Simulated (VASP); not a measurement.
# Ca3Y in VASP: single point with r2SCAN

Aim: the single point of Ca3Y with r2SCAN.

All numbers are computed with VASP 6.6.1; they aren't measurements. Logs are shortened: lines on timing, memory, paths and dates and some standing lists are left out, and cuts for length are marked.

## Step 1: The cell of the first run

The cell holds a slab with vacuum, 8 atoms: a = 7.620 Å, b = 6.660 Å, c = 15.125 Å, α = 90.00°, β = 90.00°, γ = 90.00°.

## Step 2: Single point, r2SCAN

POSCAR

```
Ca3Y
1.0
    7.6204812956      0.0000000000      0.0000000000
    0.0000000000      6.6596567650      0.0000000000
    0.0000000000      0.0000000000     15.1249977626
Ca Y
6 2
Direct
    0.7596312403      0.4998620080      0.3930542674
    0.2403687597      0.4998620080      0.3930542674
    0.5000000000      0.0114893209      0.3908233894
    0.2596310998      0.1727962449      0.6069458516
    0.7403689002      0.1727962449      0.6069458516
    0.0000000000      0.6611695753      0.6091769093
    0.0000000000     -0.0108601932      0.4320626811
    0.5000000000      0.6835186391      0.5679367820
```

INCAR.step1

```
PREC     = Accurate       # precision mode
ENCUT    = 520            # plane-wave cutoff, eV
ISMEAR   = -1             # smearing method
SIGMA    = 0.1            # smearing width, eV
LREAL    = False          # projectors in reciprocal space
LASPH    = True           # aspherical terms in the spheres
NELM     = 60             # most SCF steps
LDIPOL   = True         
IDIPOL   = 3            
DIPOL    = 0.5 0.5 0.500
NBANDS   = 51             # bands
GGA      = PE             # functional
ALGO     = Normal         # electronic algorithm
EDIFF    = 1E-4           # SCF threshold, eV
LWAVE    = True           # write WAVECAR
LCHARG   = False          # write CHGCAR
```

INCAR.step2

```
PREC     = Accurate       # precision mode
ENCUT    = 520            # plane-wave cutoff, eV
EDIFF    = 1E-6           # SCF threshold, eV
ISMEAR   = -1             # smearing method
SIGMA    = 0.1            # smearing width, eV
LREAL    = False          # projectors in reciprocal space
LASPH    = True           # aspherical terms in the spheres
NELM     = 60             # most SCF steps
ALGO     = Normal         # electronic algorithm
ISIF     = 2              # what is computed and relaxed
LWAVE    = False          # write WAVECAR
LCHARG   = False          # write CHGCAR
LDIPOL   = True         
IDIPOL   = 3            
DIPOL    = 0.5 0.5 0.500
METAGGA  = R2SCAN         # meta-GGA
LMIXTAU  = True         
NBANDS   = 51             # bands
ISTART   = 1
```

KPOINTS

```
Automatic mesh
0
Gamma
  3 3 1
```

Potentials or basis: VASP PAW PBE potentials, release 64 (Ca_sv, Y_sv).

Run with:

```bash
cat potpaw_PBE.64/Ca_sv/POTCAR potpaw_PBE.64/Y_sv/POTCAR > POTCAR
cp INCAR.step1 INCAR
mpirun -np 1 vasp_std > vasp.out
cp INCAR.step2 INCAR
mpirun -np 1 vasp_std > vasp.out
```

OUTCAR:

```text
PREC = Accurate
   ENCUT = 520
   EDIFF = 1E-6
   ISMEAR = -1
   LREAL = False
   LASPH = True
   NELM = 60
   ISIF = 2
   METAGGA = R2SCAN
   ISTART = 1

 ion  position               nearest neighbor table
   1  0.760  0.500  0.393-   8 3.52
   2  0.240  0.500  0.393-   8 3.52
   3  0.500  0.011  0.391-   8 3.46
   4  0.260  0.173  0.607-   7 3.52
   5  0.740  0.173  0.607-   7 3.52
   6  0.000  0.661  0.609-   7 3.46
   7  0.000  0.989  0.432-   6 3.46   5 3.52   4 3.52
   8  0.500  0.684  0.568-   3 3.46   2 3.52   1 3.52

  LATTYP: Found a simple orthorhombic cell.
 ALAT       =     6.6596567650
 B/A-ratio  =     1.1442753830
 C/A-ratio  =     2.2711377322

  Lattice vectors:

 A1 = (   0.0000000000,  -6.6596567650,   0.0000000000)
 A2 = (   7.6204812956,   0.0000000000,   0.0000000000)
 A3 = (   0.0000000000,   0.0000000000,  15.1249977626)

Analysis of symmetry for initial positions (statically):
=====================================================================
 Subroutine PRICEL returns:
 Original cell was already a primitive cell.

 Routine SETGRP: Setting up the symmetry group for a
 simple orthorhombic supercell.

 Subroutine GETGRP returns: Found  4 space group operations
 (whereof  2 operations were pure point group operations)
 out of a pool of  8 trial point group operations.

The static configuration has the point symmetry C_1h.
 The point group associated with its full space group is C_2h.

Analysis of symmetry for dynamics (positions and initial velocities):
=====================================================================
 Subroutine PRICEL returns:
 Original cell was already a primitive cell.

 Routine SETGRP: Setting up the symmetry group for a
 simple orthorhombic supercell.

 Subroutine GETGRP returns: Found  4 space group operations
 (whereof  2 operations were pure point group operations)
 out of a pool of  8 trial point group operations.

The dynamic configuration has the point symmetry C_1h.
 The point group associated with its full space group is C_2h.

 Subroutine INISYM returns: Found  4 space group operations
 (whereof  2 operations are pure point group operations),
 and found     1 'primitive' translations

----------------------------------------------------------------------------------------

                                     Primitive cell

  volume of cell :     767.5905

  direct lattice vectors                    reciprocal lattice vectors
     7.620481296  0.000000000  0.000000000     0.131225307  0.000000000  0.000000000
     0.000000000  6.659656765  0.000000000     0.000000000  0.150157889  0.000000000
     0.000000000  0.000000000 15.124997763     0.000000000  0.000000000  0.066115712

  length of vectors
     7.620481296  6.659656765 15.124997763     0.131225307  0.150157889  0.066115712

  position of ions in fractional coordinates (direct lattice)
     0.759631240  0.499862008  0.393054267
     0.240368760  0.499862008  0.393054267
     0.500000000  0.011489321  0.390823389
     0.259631100  0.172796245  0.606945852
     0.740368900  0.172796245  0.606945852
     0.000000000  0.661169575  0.609176909
     0.000000000  0.989139807  0.432062681
     0.500000000  0.683518639  0.567936782

  ion indices of the primitive-cell ions
   primitive index   ion index
                 1           1
                 2           2
                 3           3
                 4           4
                 5           5
                 6           6
                 7           7
                 8           8

----------------------------------------------------------------------------------------

 KPOINTS: Automatic mesh

Automatic generation of k-mesh.
 Grid dimensions read from file:
 generate k-points for:    3    3    1

 Generating k-lattice:

  Cartesian coordinates                     Fractional coordinates (reciprocal lattice)
     0.043741769  0.000000000  0.000000000     0.333333333  0.000000000  0.000000000
     0.000000000  0.050052630  0.000000000     0.000000000  0.333333333  0.000000000
     0.000000000  0.000000000  0.066115712     0.000000000  0.000000000  1.000000000

  Length of vectors
     0.043741769  0.050052630  0.066115712

  Shift w.r.t. Gamma in fractional coordinates (k-lattice)
     0.000000000  0.000000000  0.000000000

 Subroutine IBZKPT returns following result:
 ===========================================

 Found      4 irreducible k-points:

 Following reciprocal coordinates:
            Coordinates               Weight
  0.000000  0.000000  0.000000      1.000000
  0.333333  0.000000  0.000000      2.000000
  0.000000  0.333333  0.000000      2.000000
  0.333333  0.333333  0.000000      4.000000
   k-points           NKPTS =      4   k-points in BZ     NKDIM =      4   number of bands    NBANDS=     51
   number of dos      NEDOS =    301   number of ions     NIONS =      8
   total plane-waves  NPLWV = 336000
   dimension x,y,z NGX =    60 NGY =   50 NGZ =  112
   dimension x,y,z NGXF=   120 NGYF=  100 NGZF=  224
   ions per type =               6   2
   NGX,Y,Z   is equivalent  to a cutoff of  13.09, 12.48, 12.31 a.u.
   NGXF,Y,Z  is equivalent  to a cutoff of  26.18, 24.96, 24.62 a.u.
 SYSTEM =  unknown system
   PREC   = accura    normal or accurate (medium, high low for compatibility)
   ISTART =      1    job   : 0-new  1-cont  2-samecut
   ICHARG =      0    charge: 1-file 2-atom 10-const
   ISPIN  =      1    spin polarized calculation?
   LNONCOLLINEAR =      F non collinear calculations
   LSORBIT =      F    spin-orbit coupling
   LASPH  =      T    aspherical Exc in radial PAW
   ENCUT  =  520.0 eV  38.22 Ry    6.18 a.u.  14.17 12.38 28.12*2*pi/ulx,y,z
   NELM   =     60;   NELMIN=  2; NELMDL=  0     # of ELM steps
   EDIFF  = 0.1E-05   stopping-criterion for ELM
   LREAL  =      F    real-space projection
   EDIFFG = 0.1E-04   stopping-criterion for IOM
   NSW    =      0    number of steps for IOM
   IBRION =     -1    ionic relax: 0-MD 1-quasi-New 2-CG
   NFREE  =      0    steps in history (QN), initial steepest desc. (CG)
   ISIF   =      2    stress and relaxation
   ISYM   =      2    0-nonsym 1-usesym 2-fastsym
   POTIM  = 0.5000    time-step for ionic-motion
   TEBEG  =    0.0;   TEEND  =   0.0 temperature during run
   PSTRESS=    0.0 pullay stress
   NELECT =      82.0000    total number of electrons
   NUPDOWN=      -1.0000    fix difference up-down
   EMIN   =  10.00;   EMAX   =-10.00  energy-range for DOS
   EFERMI =   0.00;   METHOD = LEGACY
   ISMEAR =    -1;   SIGMA  =   0.10  broadening in eV -4-tet -1-fermi 0-gaus
   EFERMI_NEDOS =   21; number of points for ismear=-14 and -15
   IALGO  =     38    algorithm
   IMIX   =      4    mixing-type and parameters
     AMIX     =   0.40;   BMIX     =  1.00
     AMIX_MAG =   1.60;   BMIX_MAG =  1.00
  volume/ion in A,a.u.               =      95.95       647.49
  Fermi-wavevector in a.u.,A,eV,Ry     =   0.776789  1.467918  8.209766  0.603401
  Thomas-Fermi vector in A             =   1.879340
   LORBIT       =      0    0 simple, 1 ext, 2 COOP (PROOUT), +10 PAW based schemes
   METAGGA = R2SCAN    functional components
   LHFCALC =     F    Hartree Fock is set to
   AEXX    =    0.0000 exact exchange contribution
   IVDW    =     0    specifies the selected vdW correction
   LEPSILON=     F    determine dielectric tensor
   LRPA    =     F    only Hartree local field effects (RPA)
 non-spin polarized calculation
  energy-cutoff  :      520.00
  volume of cell :      767.59
 maximum number of plane-waves:     20704
 NGX is ok and might be reduce to    60
   NGX = 29   NGY = 25   NGZ = 57

 number of electron      81.9999997 magnetization

 dipolmoment           0.000000      0.000000      0.000013 electrons x Angstroem

 Free energy of the ion-electron system (eV)
  ---------------------------------------------------
  ext. energy  EPLUGINS =         0.00000000
  ---------------------------------------------------
  free energy    TOTEN  =       -78.16195656 eV

  energy without entropy =      -77.70435475  energy(sigma->0) =      -77.93315566

 E-fermi :  -0.6281     XC(G=0):  -4.5881

 val. band max:       -0.6678356132   @ k =   0.3333   0.3333   0.0000
 cond. band min:      -0.5694034148   @ k =   0.3333   0.3333   0.0000
 fundamental gap:      0.0984321984
 Fermi energy:        -0.6280849535

 k-point     1 :       0.0000    0.0000    0.0000
  band No.  band energies     occupation
      1     -45.8884      2.00000
      2     -45.8878      2.00000
      3     -44.5005      2.00000
      4     -44.4999      2.00000
      5     -44.4582      2.00000
      6     -44.4565      2.00000
[... 43 lines left out ...]
     50       0.1065      0.00129
     51       0.4027      0.00007

 k-point     2 :       0.3333    0.0000    0.0000
  band No.  band energies     occupation
      1     -45.8883      2.00000
      2     -45.8880      2.00000
      3     -44.5003      2.00000
      4     -44.5000      2.00000
      5     -44.4569      2.00000
      6     -44.4557      2.00000
[... 43 lines left out ...]
     50       0.4119      0.00006
     51       0.5103      0.00002

 k-point     3 :       0.0000    0.3333    0.0000
  band No.  band energies     occupation
      1     -45.8883      2.00000
      2     -45.8879      2.00000
      3     -44.5001      2.00000
      4     -44.4997      2.00000
      5     -44.4587      2.00000
      6     -44.4565      2.00000
[... 43 lines left out ...]
     50       0.2760      0.00024
     51       0.3584      0.00010

 k-point     4 :       0.3333    0.3333    0.0000
  band No.  band energies     occupation
      1     -45.8882      2.00000
      2     -45.8880      2.00000
      3     -44.5000      2.00000
      4     -44.4998      2.00000
      5     -44.4573      2.00000
      6     -44.4556      2.00000
[... 43 lines left out ...]
     50       0.2009      0.00050
     51       0.5036      0.00002

------------------------ aborting loop because EDIFF is reached ----------------------------------------

 vacuum level on the upper side and lower side of the slab       (xc-potential included)        -0.319        -0.314

  FORCE on cell =-STRESS in cart. coord.  units (eV):
  Direction    XX          YY          ZZ          XY          YZ          ZX
  --------------------------------------------------------------------------------------
  -------------------------------------------------------------------------------------
  Total       -0.0025204      0.3010454      0.0217901      0.0000000      0.0346386      0.0000000
  in kB       -0.0052607      0.6283665      0.0454820      0.0000000      0.0723006      0.0000000
  external PRESSURE =       0.2228626 kB  Pullay stress =       0.0000000 kB

 VOLUME and BASIS-vectors are now :
 -----------------------------------------------------------------------------
  energy-cutoff  :      520.00
  volume of cell :      767.59
      direct lattice vectors                 reciprocal lattice vectors
     7.620481296  0.000000000  0.000000000     0.131225307  0.000000000  0.000000000
     0.000000000  6.659656765  0.000000000     0.000000000  0.150157889  0.000000000
     0.000000000  0.000000000 15.124997763     0.000000000  0.000000000  0.066115712

 POSITION                                       TOTAL-FORCE (eV/Angst)
 -----------------------------------------------------------------------------------
      5.78876      3.32891      5.94494        -0.000625     -0.003619     -0.011877
      1.83173      3.32891      5.94494         0.000625     -0.003619     -0.011877
      3.81024      0.07651      5.91120         0.000000      0.000056     -0.014001
      1.97851      1.15076      9.18005        -0.000625      0.003619      0.011877
      5.64197      1.15076      9.18005         0.000625      0.003619      0.011877
      0.00000      4.40316      9.21380         0.000000     -0.000056      0.014001
      0.00000      6.58733      6.53495         0.000000     -0.005907     -0.003704
      3.81024      4.55200      8.59004         0.000000      0.005907      0.003704
 -----------------------------------------------------------------------------------
    total drift:                                0.000000     -0.000416     -0.000491

  FREE ENERGIE OF THE ION-ELECTRON SYSTEM (eV)
  ---------------------------------------------------
  free  energy   TOTEN  =       -78.1619565584 eV

  energy  without entropy=      -77.7043547532  energy(sigma->0) =      -77.93315566

 vacuum level on the upper side and lower side of the slab         2.014         2.004
```

Wall time 21 min (1 thread of Intel Xeon Platinum 8488C (Sapphire Rapids), shared host); peak memory 0.83 GiB.

What came out:

```
Free energy   : -78.1620 eV
Largest force : 0.014 eV/Å
```

Forces on the atoms (eV/Å):
```
Ca  -0.001 -0.004 -0.012
Ca   0.001 -0.004 -0.012
Ca   0.000  0.000 -0.014
Ca  -0.001  0.004  0.012
Ca   0.001  0.004  0.012
Ca   0.000  0.000  0.014
Y    0.000 -0.006 -0.004
Y    0.000  0.006  0.004
```

Caveat: the PAW data sets were made with another functional, which shifts forces and pressure a little.
